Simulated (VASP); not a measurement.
# BaSrYNbO6 (F-43m) in VASP: further runs

The runs below take BaSrYNbO6 through single point, with PBE+U.

All numbers are computed with VASP 6.6.1; they aren't measurements. Logs are shortened: lines on timing, memory, paths and dates and some standing lists are left out, and cuts for length are marked.

## (1) The cell of the first run

It takes space group F-43m (No. 216, cubic). Conventional cell: a = 8.505 Å, b = 8.505 Å, c = 8.505 Å, α = 90.00°, β = 90.00°, γ = 90.00°. Ba (site symmetry -43m) has 12 O at 3.01 Å and 4 Y at 3.68 Å and 4 Nb at 3.68 Å within 4.0 Å. Sr (site symmetry -43m) has 12 O at 3.01 Å and 4 Y at 3.68 Å and 4 Nb at 3.68 Å within 4.0 Å. Y (site symmetry -43m) has 6 O at 2.24 Å within 3.0 Å. Within 2.7 Å of Nb (site symmetry -43m) lie 6 O at 2.02 Å. Within 2.7 Å of O (site symmetry 2mm) lie 1 Nb at 2.02 Å and 1 Y at 2.24 Å.

## (2) Single point, PBE+U

File INCAR:

```
SYSTEM = BaSrYNbO6
ALGO = Normal
EDIFF = 1E-6
ENCUT = 520
GGA = PE
ISIF = 2
ISMEAR = 0
LASPH = .TRUE.
LCHARG = .FALSE.
LDAU = .TRUE.
LDAUJ = 0 0 0 0 0
LDAUL = -1 -1 -1 2 -1
LDAUPRINT = 1
LDAUTYPE = 2
LDAUU = 0 0 0 5 0
LMAXMIX = 4
LREAL = .FALSE.
LUSENCCL = .FALSE.
LWAVE = .FALSE.
NBANDS = 51
NELM = 150
PREC = Accurate
SIGMA = 0.01
```

File KPOINTS:

```
k-points
0
G
  2 2 2
  0 0 0
```

File POSCAR:

```
BaSrYNbO6
1.0
    0.0000000000      4.2524644300      4.2524644300
    4.2524644300      0.0000000000      4.2524644300
    4.2524644300      4.2524644300      0.0000000000
Ba Sr Y Nb O
1 1 1 1 6
Direct
    0.2500000000      0.2500000000      0.2500000000
    0.7500000000      0.7500000000      0.7500000000
    0.5000000000      0.5000000000      0.5000000000
    0.0000000000      0.0000000000      0.0000000000
    0.7628976300      0.2371023700      0.2371023700
    0.2371023700      0.7628976300      0.7628976300
    0.7628976300      0.7628976300      0.2371023700
    0.2371023700      0.2371023700      0.7628976300
    0.2371023700      0.7628976300      0.2371023700
    0.7628976300      0.2371023700      0.7628976300
```

Potentials or basis: VASP PAW PBE potentials, release 64 (Ba_sv, Sr_sv, Y_sv, Nb_sv, O).

Started as:

```sh
> cat potpaw_PBE.64/Ba_sv/POTCAR potpaw_PBE.64/Sr_sv/POTCAR potpaw_PBE.64/Y_sv/POTCAR potpaw_PBE.64/Nb_sv/POTCAR potpaw_PBE.64/O/POTCAR > POTCAR
> mpirun -np 1 vasp_std > vasp.out
```

OUTCAR:

```text
SYSTEM = BaSrYNbO6
   EDIFF = 1E-6
   ENCUT = 520
   GGA = PE
   ISIF = 2
   ISMEAR = 0
   LASPH = .TRUE.
   LREAL = .FALSE.
   NELM = 150
   PREC = Accurate

 ion  position               nearest neighbor table
   1  0.250  0.250  0.250-   5 3.01   7 3.01  10 3.01   6 3.01   7 3.01   9 3.01   6 3.01   8 3.01
                            10 3.01   5 3.01   8 3.01   9 3.01   3 3.68   4 3.68   4 3.68   4 3.68
   2  0.750  0.750  0.750-   6 3.01   7 3.01  10 3.01   5 3.01   7 3.01   9 3.01   5 3.01   8 3.01
                            10 3.01   6 3.01   8 3.01   9 3.01   4 3.68   3 3.68   3 3.68   4 3.68
   3  0.500  0.500  0.500-   5 2.24   6 2.24   7 2.24   8 2.24   9 2.24  10 2.24   1 3.68   1 3.68
                             1 3.68   2 3.68   1 3.68   2 3.68   2 3.68   2 3.68
   4  0.000  0.000  0.000-   5 2.02   6 2.02   7 2.02   8 2.02   9 2.02  10 2.02   2 3.68   2 3.68
                             1 3.68   2 3.68   2 3.68   1 3.68   1 3.68   1 3.68
   5  0.763  0.237  0.237-   4 2.02   3 2.24   1 3.01   2 3.01   2 3.01   1 3.01
   6  0.237  0.763  0.763-   4 2.02   3 2.24   2 3.01   2 3.01   1 3.01   1 3.01
   7  0.763  0.763  0.237-   4 2.02   3 2.24   2 3.01   2 3.01   1 3.01   1 3.01
   8  0.237  0.237  0.763-   4 2.02   3 2.24   1 3.01   2 3.01   2 3.01   1 3.01
   9  0.237  0.763  0.237-   4 2.02   3 2.24   1 3.01   2 3.01   2 3.01   1 3.01
  10  0.763  0.237  0.763-   4 2.02   3 2.24   2 3.01   2 3.01   1 3.01   1 3.01

  LATTYP: Found a face centered cubic cell.
 ALAT       =     8.5049288600

  Lattice vectors:

 A1 = (   0.0000000000,   4.2524644300,   4.2524644300)
 A2 = (   4.2524644300,   0.0000000000,   4.2524644300)
 A3 = (   4.2524644300,   4.2524644300,   0.0000000000)

Analysis of symmetry for initial positions (statically):
=====================================================================
 Subroutine PRICEL returns:
 Original cell was already a primitive cell.

 Routine SETGRP: Setting up the symmetry group for a
 face centered cubic supercell.

 Subroutine GETGRP returns: Found 24 space group operations
 (whereof 24 operations were pure point group operations)
 out of a pool of 48 trial point group operations.

The static configuration has the point symmetry T_d .

Analysis of symmetry for dynamics (positions and initial velocities):
=====================================================================
 Subroutine PRICEL returns:
 Original cell was already a primitive cell.

 Routine SETGRP: Setting up the symmetry group for a
 face centered cubic supercell.

 Subroutine GETGRP returns: Found 24 space group operations
 (whereof 24 operations were pure point group operations)
 out of a pool of 48 trial point group operations.

The dynamic configuration has the point symmetry T_d .

 Subroutine INISYM returns: Found 24 space group operations
 (whereof 24 operations are pure point group operations),
 and found     1 'primitive' translations

----------------------------------------------------------------------------------------

                                     Primitive cell

  volume of cell :     153.7985

  direct lattice vectors                    reciprocal lattice vectors
     0.000000000  4.252464430  4.252464430    -0.117578879  0.117578879  0.117578879
     4.252464430  0.000000000  4.252464430     0.117578879 -0.117578879  0.117578879
     4.252464430  4.252464430  0.000000000     0.117578879  0.117578879 -0.117578879

  length of vectors
     6.013892870  6.013892870  6.013892870     0.203652592  0.203652592  0.203652592

  position of ions in fractional coordinates (direct lattice)
     0.250000000  0.250000000  0.250000000
     0.750000000  0.750000000  0.750000000
     0.500000000  0.500000000  0.500000000
     0.000000000  0.000000000  0.000000000
     0.762897630  0.237102370  0.237102370
     0.237102370  0.762897630  0.762897630
     0.762897630  0.762897630  0.237102370
     0.237102370  0.237102370  0.762897630
     0.237102370  0.762897630  0.237102370
     0.762897630  0.237102370  0.762897630

  ion indices of the primitive-cell ions
   primitive index   ion index
                 1           1
                 2           2
                 3           3
                 4           4
                 5           5
                 6           6
                 7           7
                 8           8
                 9           9
                10          10

----------------------------------------------------------------------------------------

 KPOINTS: k-points

Automatic generation of k-mesh.
 Grid dimensions read from file:
 generate k-points for:    2    2    2

 Generating k-lattice:

  Cartesian coordinates                     Fractional coordinates (reciprocal lattice)
    -0.058789439  0.058789439  0.058789439     0.500000000  0.000000000  0.000000000
     0.058789439 -0.058789439  0.058789439     0.000000000  0.500000000  0.000000000
     0.058789439  0.058789439 -0.058789439     0.000000000  0.000000000  0.500000000

  Length of vectors
     0.101826296  0.101826296  0.101826296

  Shift w.r.t. Gamma in fractional coordinates (k-lattice)
     0.000000000  0.000000000  0.000000000

 Subroutine IBZKPT returns following result:
 ===========================================

 Found      3 irreducible k-points:

 Following reciprocal coordinates:
            Coordinates               Weight
  0.000000  0.000000  0.000000      1.000000
  0.500000  0.000000  0.000000      4.000000
  0.500000  0.500000  0.000000      3.000000
   k-points           NKPTS =      3   k-points in BZ     NKDIM =      3   number of bands    NBANDS=     51
   number of dos      NEDOS =    301   number of ions     NIONS =     10
   total plane-waves  NPLWV = 110592
   dimension x,y,z NGX =    48 NGY =   48 NGZ =   48
   dimension x,y,z NGXF=    96 NGYF=   96 NGZF=   96
   ions per type =               1   1   1   1   6
   NGX,Y,Z   is equivalent  to a cutoff of  13.27, 13.27, 13.27 a.u.
   NGXF,Y,Z  is equivalent  to a cutoff of  26.54, 26.54, 26.54 a.u.
 SYSTEM =  BaSrYNbO6
   PREC   = accura    normal or accurate (medium, high low for compatibility)
   ISTART =      0    job   : 0-new  1-cont  2-samecut
   ICHARG =      2    charge: 1-file 2-atom 10-const
   ISPIN  =      1    spin polarized calculation?
   LNONCOLLINEAR =      F non collinear calculations
   LSORBIT =      F    spin-orbit coupling
   LASPH  =      T    aspherical Exc in radial PAW
   ENCUT  =  520.0 eV  38.22 Ry    6.18 a.u.  11.18 11.18 11.18*2*pi/ulx,y,z
   NELM   =    150;   NELMIN=  2; NELMDL= -5     # of ELM steps
   EDIFF  = 0.1E-05   stopping-criterion for ELM
   LREAL  =      F    real-space projection
   EDIFFG = 0.1E-04   stopping-criterion for IOM
   NSW    =      0    number of steps for IOM
   IBRION =     -1    ionic relax: 0-MD 1-quasi-New 2-CG
   NFREE  =      0    steps in history (QN), initial steepest desc. (CG)
   ISIF   =      2    stress and relaxation
   ISYM   =      2    0-nonsym 1-usesym 2-fastsym
   POTIM  = 0.5000    time-step for ionic-motion
   TEBEG  =    0.0;   TEEND  =   0.0 temperature during run
   PSTRESS=    0.0 pullay stress
   NELECT =      80.0000    total number of electrons
   NUPDOWN=      -1.0000    fix difference up-down
   EMIN   =  10.00;   EMAX   =-10.00  energy-range for DOS
   EFERMI =   0.00;   METHOD = LEGACY
   ISMEAR =     0;   SIGMA  =   0.01  broadening in eV -4-tet -1-fermi 0-gaus
   EFERMI_NEDOS =   21; number of points for ismear=-14 and -15
   IALGO  =     38    algorithm
   IMIX   =      4    mixing-type and parameters
     AMIX     =   0.40;   BMIX     =  1.00
     AMIX_MAG =   1.60;   BMIX_MAG =  1.00
  volume/ion in A,a.u.               =      15.38       103.79
  Fermi-wavevector in a.u.,A,eV,Ry     =   1.316601  2.488015 23.584854  1.733438
  Thomas-Fermi vector in A             =   2.446701
   LORBIT       =      0    0 simple, 1 ext, 2 COOP (PROOUT), +10 PAW based schemes
 LDA+U is selected, type is set to LDAUTYPE =  2
   angular momentum for each species LDAUL =    -1   -1   -1    2   -1
   U (eV)           for each species LDAUU =   0.0  0.0  0.0  5.0  0.0
   J (eV)           for each species LDAUJ =   0.0  0.0  0.0  0.0  0.0
   GGA     = PE    functional components
   LHFCALC =     F    Hartree Fock is set to
   AEXX    =    0.0000 exact exchange contribution
   IVDW    =     0    specifies the selected vdW correction
   LEPSILON=     F    determine dielectric tensor
   LRPA    =     F    only Hartree local field effects (RPA)
 non-spin polarized calculation
 Gauss-broadening in eV      SIGMA  =   0.01
  energy-cutoff  :      520.00
  volume of cell :      153.80
 maximum number of plane-waves:      4184
 NGX is ok and might be reduce to    48
   NGX = 23   NGY = 23   NGZ = 23

atom =   4  type =  4  l = 2

 onsite density matrix

spin component  1

  0.1104  0.0000 -0.0000 -0.0000  0.0000
  0.0000  0.1104 -0.0000 -0.0000  0.0000
 -0.0000 -0.0000  0.2384  0.0000 -0.0000
 -0.0000 -0.0000  0.0000  0.1104  0.0000
  0.0000  0.0000 -0.0000  0.0000  0.2384

spin component  2

  0.1104  0.0000 -0.0000 -0.0000  0.0000
  0.0000  0.1104 -0.0000 -0.0000  0.0000
 -0.0000 -0.0000  0.2384  0.0000 -0.0000
 -0.0000 -0.0000  0.0000  0.1104  0.0000
  0.0000  0.0000 -0.0000  0.0000  0.2384

 occupancies and eigenvectors

  o =  0.1104  v =  0.0000 -0.8980  0.0000  0.4400  0.0000  0.0000  0.0000  0.0000  0.0000  0.0000      0.0000  0.0000  0.0000  0.0000  0.0000  0.0000  0.0000  0.0000  0.0000  0.0000
  o =  0.1104  v =  0.0000  0.0000  0.0000  0.0000  0.0000  0.0000 -0.8980  0.0000  0.4400  0.0000      0.0000  0.0000  0.0000  0.0000  0.0000  0.0000  0.0000  0.0000  0.0000  0.0000
  o =  0.1104  v = -0.0000  0.4400  0.0000  0.8980 -0.0000 -0.0000 -0.0000 -0.0000 -0.0000 -0.0000      0.0000 -0.0000  0.0000 -0.0000 -0.0000  0.0000  0.0000  0.0000  0.0000  0.0000
  o =  0.1104  v = -0.0000 -0.0000 -0.0000 -0.0000 -0.0000 -0.0000  0.4400  0.0000  0.8980 -0.0000      0.0000  0.0000  0.0000  0.0000  0.0000  0.0000 -0.0000  0.0000 -0.0000 -0.0000
  o =  0.1104  v =  0.0000  0.0000  0.0000  0.0000  0.0000  1.0000  0.0000  0.0000  0.0000  0.0000      0.0000  0.0000  0.0000  0.0000  0.0000  0.0000  0.0000  0.0000  0.0000  0.0000
  o =  0.1104  v =  1.0000  0.0000  0.0000  0.0000  0.0000  0.0000  0.0000  0.0000  0.0000  0.0000      0.0000  0.0000  0.0000  0.0000  0.0000  0.0000  0.0000  0.0000  0.0000  0.0000
  o =  0.2384  v =  0.0000  0.0000  0.0000  0.0000  0.0000  0.0000  0.0000  0.9949 -0.0000 -0.1005      0.0000  0.0000  0.0000  0.0000  0.0000  0.0000  0.0000  0.0000  0.0000  0.0000
  o =  0.2384  v =  0.0000  0.0000  0.9949 -0.0000 -0.1005  0.0000  0.0000  0.0000  0.0000  0.0000      0.0000  0.0000  0.0000  0.0000  0.0000  0.0000  0.0000  0.0000  0.0000  0.0000
  o =  0.2384  v =  0.0000  0.0000  0.1005  0.0000  0.9949  0.0000  0.0000  0.0000  0.0000  0.0000      0.0000  0.0000  0.0000  0.0000  0.0000  0.0000  0.0000  0.0000  0.0000  0.0000
  o =  0.2384  v =  0.0000  0.0000  0.0000  0.0000  0.0000  0.0000  0.0000  0.1005  0.0000  0.9949      0.0000  0.0000  0.0000  0.0000  0.0000  0.0000  0.0000  0.0000  0.0000  0.0000

 number of electron      80.0000003 magnetization

 Free energy of the ion-electron system (eV)
  ---------------------------------------------------
  ext. energy  EPLUGINS =         0.00000000
  ---------------------------------------------------
  free energy    TOTEN  =       -76.96602258 eV

  energy without entropy =      -76.96602258  energy(sigma->0) =      -76.96602258

 E-fermi :   3.0082     XC(G=0): -10.3547

 val. band max:        2.8177547970   @ k =   0.0000   0.0000   0.0000
 cond. band min:       6.1148081798   @ k =   0.0000   0.0000   0.0000
 fundamental gap:      3.2970533829
 Fermi energy:         3.0081615142

 k-point     1 :       0.0000    0.0000    0.0000
  band No.  band energies     occupation
      1     -52.9130      2.00000
      2     -36.7034      2.00000
      3     -31.1200      2.00000
      4     -28.9363      2.00000
      5     -28.9363      2.00000
      6     -28.9363      2.00000
[... 43 lines left out ...]
     50       9.6282      0.00000
     51       9.6322      0.00000

 k-point     2 :       0.5000    0.0000    0.0000
  band No.  band energies     occupation
      1     -52.9130      2.00000
      2     -36.7033      2.00000
      3     -31.1202      2.00000
      4     -28.9363      2.00000
      5     -28.9363      2.00000
      6     -28.9363      2.00000
[... 43 lines left out ...]
     50       9.5435      0.00000
     51       9.5505      0.00000

 k-point     3 :       0.5000    0.5000    0.0000
  band No.  band energies     occupation
      1     -52.9130      2.00000
      2     -36.7033      2.00000
      3     -31.1202      2.00000
      4     -28.9365      2.00000
      5     -28.9365      2.00000
      6     -28.9364      2.00000
[... 43 lines left out ...]
     50       9.6859      0.00000
     51      10.2094      0.00000

------------------------ aborting loop because EDIFF is reached ----------------------------------------

  FORCE on cell =-STRESS in cart. coord.  units (eV):
  Direction    XX          YY          ZZ          XY          YZ          ZX
  --------------------------------------------------------------------------------------
  -------------------------------------------------------------------------------------
  Total       -0.5839060     -0.5839060     -0.5839060     -0.0000000     -0.0000000      0.0000000
  in kB       -6.0827714     -6.0827714     -6.0827714     -0.0000000     -0.0000000      0.0000000
  external PRESSURE =      -6.0827714 kB  Pullay stress =       0.0000000 kB

 VOLUME and BASIS-vectors are now :
 -----------------------------------------------------------------------------
  energy-cutoff  :      520.00
  volume of cell :      153.80
      direct lattice vectors                 reciprocal lattice vectors
     0.000000000  4.252464430  4.252464430    -0.117578879  0.117578879  0.117578879
     4.252464430  0.000000000  4.252464430     0.117578879 -0.117578879  0.117578879
     4.252464430  4.252464430  0.000000000     0.117578879  0.117578879 -0.117578879

 POSITION                                       TOTAL-FORCE (eV/Angst)
 -----------------------------------------------------------------------------------
      2.12623      2.12623      2.12623         0.000000      0.000000      0.000000
      6.37870      6.37870      6.37870         0.000000      0.000000      0.000000
      4.25246      4.25246      4.25246         0.000000      0.000000      0.000000
      0.00000      0.00000      0.00000         0.000000      0.000000      0.000000
      2.01654      4.25246      4.25246        -0.035231      0.000000      0.000000
      6.48839      4.25246      4.25246         0.035231      0.000000      0.000000
      4.25246      4.25246      6.48839         0.000000      0.000000      0.035231
      4.25246      4.25246      2.01654         0.000000      0.000000     -0.035231
      4.25246      2.01654      4.25246         0.000000     -0.035231      0.000000
      4.25246      6.48839      4.25246         0.000000      0.035231      0.000000
 -----------------------------------------------------------------------------------
    total drift:                                0.000000      0.000000      0.000000

  FREE ENERGIE OF THE ION-ELECTRON SYSTEM (eV)
  ---------------------------------------------------
  free  energy   TOTEN  =       -76.9660225781 eV

  energy  without entropy=      -76.9660225781  energy(sigma->0) =      -76.96602258
```

It took 33 s on 1 × NVIDIA H100 80GB with 1 thread of AMD EPYC 7R13 (Zen 3), shared host; peak memory 1.3 GiB.

Results:

* Free energy: -76.9660 eV
* Pressure: -0.6 GPa
* Largest force: 0.035 eV/Å
* Band gap on the k mesh: 3.30 eV

Forces in eV/Å, atoms in the order of the input:
```
Ba   0.000  0.000  0.000
Sr   0.000  0.000  0.000
Y    0.000  0.000  0.000
Nb   0.000  0.000  0.000
O   -0.035  0.000  0.000
O    0.035  0.000  0.000
O    0.000  0.000  0.035
O    0.000  0.000 -0.035
O    0.000 -0.035  0.000
O    0.000  0.035  0.000
```

Levels at points of the mesh, in eV from the valence-band top:
```
           k point  band 36  band 37  band 38  band 39  band 40  band 41  band 42  band 43  band 44  band 45
(0.00, 0.00, 0.00)    -0.38    -0.38     0.00     0.00     0.00     3.30     3.30     3.30     4.55     4.62
(0.50, 0.00, 0.00)    -0.90    -0.64    -0.57    -0.57    -0.36     4.28     4.28     4.33     5.69     5.69
(0.50, 0.50, 0.00)    -1.11    -0.92    -0.55    -0.55    -0.07     3.46     4.83     4.83     6.02     6.08
```

Eigenvalues of the final occupation matrices:
```tsv
site	spin	trace	eigenvalues
site 4 d	1	0.81	0.11 0.11 0.11 0.24 0.24
site 4 d	2	0.81	0.11 0.11 0.11 0.24 0.24
```

Caveat: the k points lie up to 0.64 Å⁻¹ apart; spin-orbit coupling is left out, which moves the levels of the heavy elements.

(Part 1 of 2 ends here.)
